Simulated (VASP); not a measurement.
# What spin-orbit coupling changes in Ga

Aim: run bands, DOS and a relaxation of Ga twice, without and with spin-orbit coupling. All runs use PBE. Left out of this account: 1 further run (fields: a reference on another mesh). The start is a cell from a database of measured crystal structures.

Method: PBE; plane waves and PAW (Ga_d), in the first sound run; inputs show where later runs differ, in VASP 6.6.1.

### Step 1. Starting point

The structure is orthorhombic, space group Cmce (No. 64). The conventional cell has a = 4.511 Å, b = 7.645 Å, c = 4.517 Å, α = 90.00°, β = 90.00°, γ = 90.00°. Nearest to Ga lie 5 Ga at 2.44 to 2.74 Å.

Structure file:

```xyz
4
Lattice="2.2553 -3.8224 0.0000 2.2553 3.8224 0.0000 0.0000 0.0000 4.5167" Properties=species:S:1:pos:R:3 pbc="T T T"
Ga    2.2553   -2.6566    4.1621
Ga    2.2553    1.1658    2.6129
Ga    2.2553    2.6566    0.3546
Ga    2.2553   -1.1658    1.9038
```

### Step 2. Bands along the symmetry lines (PBE)

Levels along the symmetry lines show where the bands peak and cross; KPOINTS_OPT computes them in the converged potential. PBE, the usual starting point, adds the gradient of the density.

Contents of INCAR:

```
SYSTEM = Ga
PREC = Accurate
ENCUT = 400
EDIFF = 1E-06
NELM = 100
ISMEAR = -1
SIGMA = 0.05
LREAL = .FALSE.
ALGO = Normal
GGA = PE
NBANDS = 40
LORBIT = 11
LWAVE = .FALSE.
LCHARG = .FALSE.
KPAR = 4
```

Contents of POSCAR:

```
Ga
1.0
    2.2553500000     -3.8224000000      0.0000000000
    2.2553500000      3.8224000000      0.0000000000
    0.0000000000      0.0000000000      4.5167000000
Ga
4
Direct
    0.8475000000      0.1525000000      0.9215000000
    0.3475000000      0.6525000000      0.5785000000
    0.1525000000      0.8475000000      0.0785000000
    0.6525000000      0.3475000000      0.4215000000
```

Contents of KPOINTS:

```
Automatic mesh
0
Gamma
7 7 6
0 0 0
```

Contents of KPOINTS_OPT:

```
Line mode
16
Line-mode
Reciprocal
  0.00000000   0.00000000   0.00000000 GAMMA
  0.33703534   0.33703534   0.00000000 X

  0.33703534   0.33703534   0.00000000 X
  0.00000000   0.50000000   0.00000000 S

  0.00000000   0.50000000   0.00000000 S
  0.00000000   0.50000000   0.50000000 R

  0.00000000   0.50000000   0.50000000 R
  0.33703534   0.33703534   0.50000000 A

  0.33703534   0.33703534   0.50000000 A
  0.00000000   0.00000000   0.50000000 Z

  0.00000000   0.00000000   0.50000000 Z
  0.00000000   0.00000000   0.00000000 GAMMA

  0.00000000   0.00000000   0.00000000 GAMMA
 -0.50000000   0.50000000   0.00000000 Y

 -0.50000000   0.50000000   0.00000000 Y
 -0.33703534   0.66296466   0.00000000 X1

 -0.33703534   0.66296466   0.00000000 X1
 -0.33703534   0.66296466   0.50000000 A1

 -0.33703534   0.66296466   0.50000000 A1
 -0.50000000   0.50000000   0.50000000 T

 -0.50000000   0.50000000   0.50000000 T
 -0.50000000   0.50000000   0.00000000 Y

  0.00000000   0.00000000   0.50000000 Z
 -0.50000000   0.50000000   0.50000000 T
```

PAW data sets: Ga_d (PBE family, release 64).

On the command line:

```console
mpirun -np 4 vasp_std
```

What it wrote:

```text
[banner, memory and clock lines left out]
running    4 mpi-ranks, on    1 nodes
 distrk:  each k-point on    1 cores,    4 groups
 distr:  one band on    1 cores,    1 groups

 POSCAR found type information on POSCAR Ga
 POSCAR found :  1 types and       4 ions
 LDA part: xc-table for (Slater+PW92), standard interpolation
 POSCAR, INCAR and KPOINTS ok, starting setup
 FFT: planning ... GRIDC
 FFT: planning ... GRID_SOFT
 FFT: planning ... GRID
 WAVECAR not read
 entering main loop
       N       E                     dE             d eps       ncg     rms          rms(c)
DAV:   1     0.372918527749E+03    0.37292E+03   -0.20453E+04  5760   0.213E+03
DAV:   2     0.406675302246E+02   -0.33225E+03   -0.31532E+03  5160   0.491E+02
DAV:   3    -0.100353895021E+02   -0.50703E+02   -0.50107E+02  5800   0.135E+02
DAV:   4    -0.116312427261E+02   -0.15959E+01   -0.15942E+01  5992   0.279E+01
DAV:   5    -0.116628386070E+02   -0.31596E-01   -0.31593E-01  6360   0.403E+00    0.255E+00
DAV:   6    -0.115800437308E+02    0.82795E-01   -0.16728E-01  6920   0.505E+00    0.140E+00
DAV:   7    -0.115636954658E+02    0.16348E-01   -0.50228E-02  7808   0.221E+00    0.309E-01
DAV:   8    -0.115626282888E+02    0.10672E-02   -0.12793E-02  5664   0.105E+00    0.479E-02
DAV:   9    -0.115627947992E+02   -0.16651E-03   -0.11234E-03  5936   0.294E-01    0.253E-02
DAV:  10    -0.115627992464E+02   -0.44472E-05   -0.17461E-04  5944   0.124E-01    0.707E-03
DAV:  11    -0.115628027076E+02   -0.34612E-05   -0.28065E-05  5912   0.485E-02    0.449E-03
DAV:  12    -0.115628021511E+02    0.55644E-06   -0.10294E-05  5880   0.344E-02    0.987E-04
DAV:  13    -0.115628020603E+02    0.90848E-07   -0.98206E-07  3960   0.941E-03
   1 F= -.11562802E+02 E0= -.11558679E+02  d E =-.824574E-02
 Start KPOINTS_OPT (optional k-point list driver)
k-point batch [1-64\192]
       N       E                     dE             ncg
DAV:   1    -0.119796339208E+03   -0.75723E+05     5752
DAV:   2    -0.214827432285E+05   -0.21363E+05     5152
DAV:   3    -0.246896738507E+05   -0.32069E+04     5936
DAV:   4    -0.247894550628E+05   -0.99781E+02     5960
DAV:   5    -0.247914017856E+05   -0.19467E+01     6240
DAV:   6    -0.247914845085E+05   -0.82723E-01     7112
DAV:   7    -0.247914858226E+05   -0.13140E-02     6464
DAV:   8    -0.247914858423E+05   -0.19709E-04     5512
DAV:   9    -0.247914858433E+05   -0.96954E-06     3584
[...]
k-point batch [129-192\192]
       N       E                     dE             ncg
DAV:   1    -0.338339280409E+03   -0.89897E+05     5680
DAV:   2    -0.215918233965E+05   -0.21253E+05     5152
DAV:   3    -0.247717334898E+05   -0.31799E+04     5848
DAV:   4    -0.248702169365E+05   -0.98483E+02     6216
DAV:   5    -0.248720874622E+05   -0.18705E+01     6240
DAV:   6    -0.248721699638E+05   -0.82502E-01     7352
DAV:   7    -0.248721712535E+05   -0.12897E-02     6384
DAV:   8    -0.248721712745E+05   -0.21003E-04     5976
DAV:   9    -0.248721712753E+05   -0.85058E-06     3656
```

Wall time 1.7 min (4 MPI ranks of AMD EPYC 7R43, shared host); peak memory 1 GiB; 6.6 min of CPU time.

Lines that name or quote the potential files are left out of all logs, and their timing lines are given in words.

From OUTCAR (step 2):

```text
ion  position               nearest neighbor table
   1  0.847  0.153  0.922-   3 2.44   4 2.71   4 2.71   2 2.74   2 2.74   3 2.79   3 2.79
   2  0.347  0.653  0.578-   4 2.44   3 2.71   3 2.71   1 2.74   1 2.74   4 2.79   4 2.79
   3  0.153  0.847  0.078-   1 2.44   2 2.71   2 2.71   4 2.74   4 2.74   1 2.79   1 2.79
   4  0.653  0.347  0.422-   2 2.44   1 2.71   1 2.71   3 2.74   3 2.74   2 2.79   2 2.79

  LATTYP: Found a base centered orthorhombic cell.
 ALAT       =     4.5107000000
 B/A-ratio  =     1.6948145521
 C/A-ratio  =     1.0013301705

 Subroutine GETGRP returns: Found  8 space group operations
 (whereof  4 operations were pure point group operations)

The static configuration has the point symmetry C_2h.
 The point group associated with its full space group is D_2h.

 Found     64 irreducible k-points:

   k-points           NKPTS =     64   k-points in BZ     NKDIM =     64   number of bands    NBANDS=     40

   dimension x,y,z NGX =    30 NGY =   30 NGZ =   30
   dimension x,y,z NGXF=    60 NGYF=   60 NGZF=   60

   ENCUT  =  400.0 eV  29.40 Ry    5.42 a.u.   7.24  7.24  7.37*2*pi/ulx,y,z

   NELECT =      52.0000    total number of electrons

 k-points in reciprocal lattice and weights: Automatic mesh
   0.00000000  0.00000000  0.00000000       0.003
   0.14285714  0.00000000  0.00000000       0.014
   0.28571429  0.00000000  0.00000000       0.014
   0.42857143  0.00000000  0.00000000       0.014
   0.14285714  0.14285714  0.00000000       0.007
   0.28571429  0.14285714  0.00000000       0.014
   0.42857143  0.14285714  0.00000000       0.014
  -0.42857143  0.14285714  0.00000000       0.014
  -0.28571429  0.14285714  0.00000000       0.014
[...]
0.42857143  0.42857143  0.50000000       0.007
  -0.42857143  0.42857143  0.50000000       0.007

 average (electrostatic) potential at core
       1 -65.3793       2 -65.3793       3 -65.3793       4 -65.3793

 E-fermi :   5.1851

 k-point     1 :       0.0000    0.0000    0.0000
  band No.  band energies     occupation
    ...
     22       0.7618      2.00000
     23       1.4179      2.00000
     24       3.4207      2.00000
     25       3.5188      2.00000
     26       4.2181      2.00000
     27       6.0159      0.00000
     28       6.0498      0.00000
     29       6.0607      0.00000
     30      10.2261      0.00000
     31      10.5532      0.00000
    ...

 k-point     2 :       0.1429    0.0000    0.0000
  band No.  band energies     occupation
    ...
     22       0.5909      2.00000
     23       1.5364      2.00000
     24       1.5496      2.00000
     25       3.7286      2.00000
     26       4.6262      1.99997
     27       5.5940      0.00056
     28       6.8940      0.00000
     29       8.0659      0.00000
     30       9.1381      0.00000
     31       9.3077      0.00000
    ...

 k-point     3 :       0.2857    0.0000    0.0000
  band No.  band energies     occupation
    ...
     22      -1.0107      2.00000
     23       1.3102      2.00000
     24       1.7236      2.00000
     25       3.3417      2.00000
     26       3.9476      2.00000
     27       7.1824      0.00000
     28       7.3999      0.00000
     29       7.5625      0.00000
     30       8.5900      0.00000
     31      10.2435      0.00000
    ...

  Total        0.2556554      1.9486658      0.7639355      0.0000000     -0.0000000      0.0000000
  in kB        5.2597389     40.0909757     15.7168665      0.0000000     -0.0000000      0.0000000
  external PRESSURE =      20.3558604 kB  Pullay stress =       0.0000000 kB

  energy-cutoff  :      400.00
  volume of cell :       77.88
      direct lattice vectors                 reciprocal lattice vectors
     2.255350000 -3.822400000  0.000000000     0.221695081 -0.130807869  0.000000000
     2.255350000  3.822400000  0.000000000     0.221695081  0.130807869  0.000000000
     0.000000000  0.000000000  4.516700000     0.000000000  0.000000000  0.221400580

 POSITION                                       TOTAL-FORCE (eV/Angst)
 -----------------------------------------------------------------------------------
      2.25535     -2.65657      4.16214         0.000000      0.425134     -0.119386
      2.25535      1.16583      2.61291         0.000000      0.425134      0.119386
      2.25535      2.65657      0.35456         0.000000     -0.425134      0.119386
      2.25535     -1.16583      1.90379         0.000000     -0.425134     -0.119386
 -----------------------------------------------------------------------------------
    total drift:                               -0.000000     -0.000000      0.000000

  FREE ENERGIE OF THE ION-ELECTRON SYSTEM (eV)
  ---------------------------------------------------
  free  energy   TOTEN  =       -11.5628020603 eV

  energy  without entropy=      -11.5545563211  energy(sigma->0) =      -11.55867919

 total charge
# of ion       s       p       d       tot
------------------------------------------
    1        0.956   0.717   9.957  11.629
    2        0.956   0.717   9.957  11.629
    3        0.956   0.717   9.957  11.629
    4        0.956   0.717   9.957  11.629
--------------------------------------------------
tot          3.824   2.867  39.827  46.518

[... 3 further parts left out ...]
```

The k-mesh is coarse for a metal. Spin-orbit coupling is off here; it would split degenerate levels. At this level the cell is under a pressure of 2.0 GPa, so at these settings it is away from equilibrium.

This step gave:

```yaml
scf_cycles: 13
electrons: 52
bands: 40
irreducible_k_points: 64
symmetry_operations: 8
free_energy_toten: -11.56 eV
energy_at_zero_smearing: -11.56 eV
fermi_energy: 5.185 eV
pressure: 2.036 GPa
metallic: yes
```

Electronic bands along the path, in eV, zero at the Fermi level; # counts the bands kept:

| point | #3 | #4 | #5 | #6 | #7 | #8 | #9 | #10 |
| --- | --- | --- | --- | --- | --- | --- | --- | --- |
| Γ | -3.77 | -1.76 | -1.67 | -0.97 | 0.83 | 0.86 | 0.88 | 5.04 |
| 0.47 of the way | -4.90 | -2.99 | -1.62 | -0.49 | 0.89 | 2.40 | 2.84 | 3.44 |
| X | -6.79 | -1.07 | -1.04 | -0.44 | -0.16 | 0.93 | 1.82 | 2.68 |
| 0.47 of the way | -5.68 | -1.66 | -1.19 | -1.13 | 0.61 | 0.78 | 2.44 | 2.91 |
| S | -3.62 | -3.62 | -1.36 | -1.36 | 0.66 | 0.66 | 3.92 | 3.92 |
| 0.47 of the way | -4.53 | -4.53 | -2.10 | -2.10 | 1.91 | 1.91 | 3.37 | 3.37 |
| R | -6.26 | -6.26 | -1.67 | -1.67 | 0.37 | 0.37 | 7.01 | 7.01 |
| 0.47 of the way | -6.22 | -6.22 | -2.83 | -2.83 | 2.02 | 2.02 | 5.97 | 5.97 |
| A | -6.17 | -6.17 | -3.77 | -3.77 | 4.04 | 4.04 | 5.01 | 5.01 |
| 0.47 of the way | -4.43 | -4.43 | -2.13 | -2.13 | 2.55 | 2.55 | 3.39 | 3.39 |
| Z | -0.26 | -0.26 | -0.10 | -0.10 | 0.03 | 0.03 | 2.06 | 2.06 |
| 0.53 of the way | -1.41 | -1.40 | -1.26 | -0.70 | 0.63 | 0.95 | 1.70 | 3.51 |
| Γ | -3.77 | -1.76 | -1.67 | -0.97 | 0.83 | 0.86 | 0.88 | 5.04 |
| 0.53 of the way | -4.35 | -2.79 | -2.37 | -2.03 | 1.73 | 2.93 | 3.00 | 3.75 |
| Y | -4.36 | -3.33 | -1.73 | -1.51 | 0.96 | 1.01 | 3.24 | 3.66 |
| 0.53 of the way | -6.11 | -1.61 | -1.53 | -1.33 | 1.24 | 1.43 | 1.47 | 2.17 |
| X1 | -6.79 | -1.07 | -1.04 | -0.44 | -0.16 | 0.93 | 1.82 | 2.68 |
| 0.47 of the way | -6.56 | -3.90 | -2.69 | -2.01 | 2.56 | 2.76 | 3.40 | 3.67 |
| A1 | -6.17 | -6.17 | -3.77 | -3.77 | 4.04 | 4.04 | 5.01 | 5.01 |
| 0.47 of the way | -5.66 | -5.66 | -3.19 | -3.19 | 1.53 | 1.53 | 6.22 | 6.22 |
| T | -5.63 | -5.63 | -1.32 | -1.32 | -0.97 | -0.97 | 6.53 | 6.53 |
| 0.53 of the way | -4.61 | -4.55 | -2.88 | -1.11 | 0.89 | 1.20 | 2.50 | 4.04 |
| Y | -4.36 | -3.33 | -1.73 | -1.51 | 0.96 | 1.01 | 3.24 | 3.66 |
| jump to Z | -0.26 | -0.26 | -0.10 | -0.10 | 0.03 | 0.03 | 2.06 | 2.06 |
| 0.53 of the way | -3.63 | -3.63 | -0.85 | -0.85 | -0.38 | -0.38 | 4.00 | 4.00 |
| T | -5.63 | -5.63 | -1.32 | -1.32 | -0.97 | -0.97 | 6.53 | 6.53 |

Force by atom:

| atom | x (eV/Å) | y (eV/Å) | z (eV/Å) | size |
| --- | --- | --- | --- | --- |
| Ga1 | 0.000 | 0.425 | -0.119 | 0.442 |
| Ga2 | 0.000 | 0.425 | 0.119 | 0.442 |
| Ga3 | 0.000 | -0.425 | 0.119 | 0.442 |
| Ga4 | 0.000 | -0.425 | -0.119 | 0.442 |

There is no gap at this level.

(Part 1 of 4 ends here.)

[Lines on the potential files, build, host, timing and source positions are cut from VASP's logs without a mark.]

[Logs are printed without paths, hosts, clocks, repeated set-up lines and the standing remarks that a program may print on its own settings, such as how far it seeks lower states.]

[Hosts, paths, dates, database ids (printed as entryN), source tags and the programs' standing remarks are cut or masked in the printed files.]

[A measured line is paired with the nearest computed mode of its activity, which favours agreement.]

[In band tables of VASP the shares of atoms and orbitals are scaled to a sum of 1 inside the atoms' spheres.]
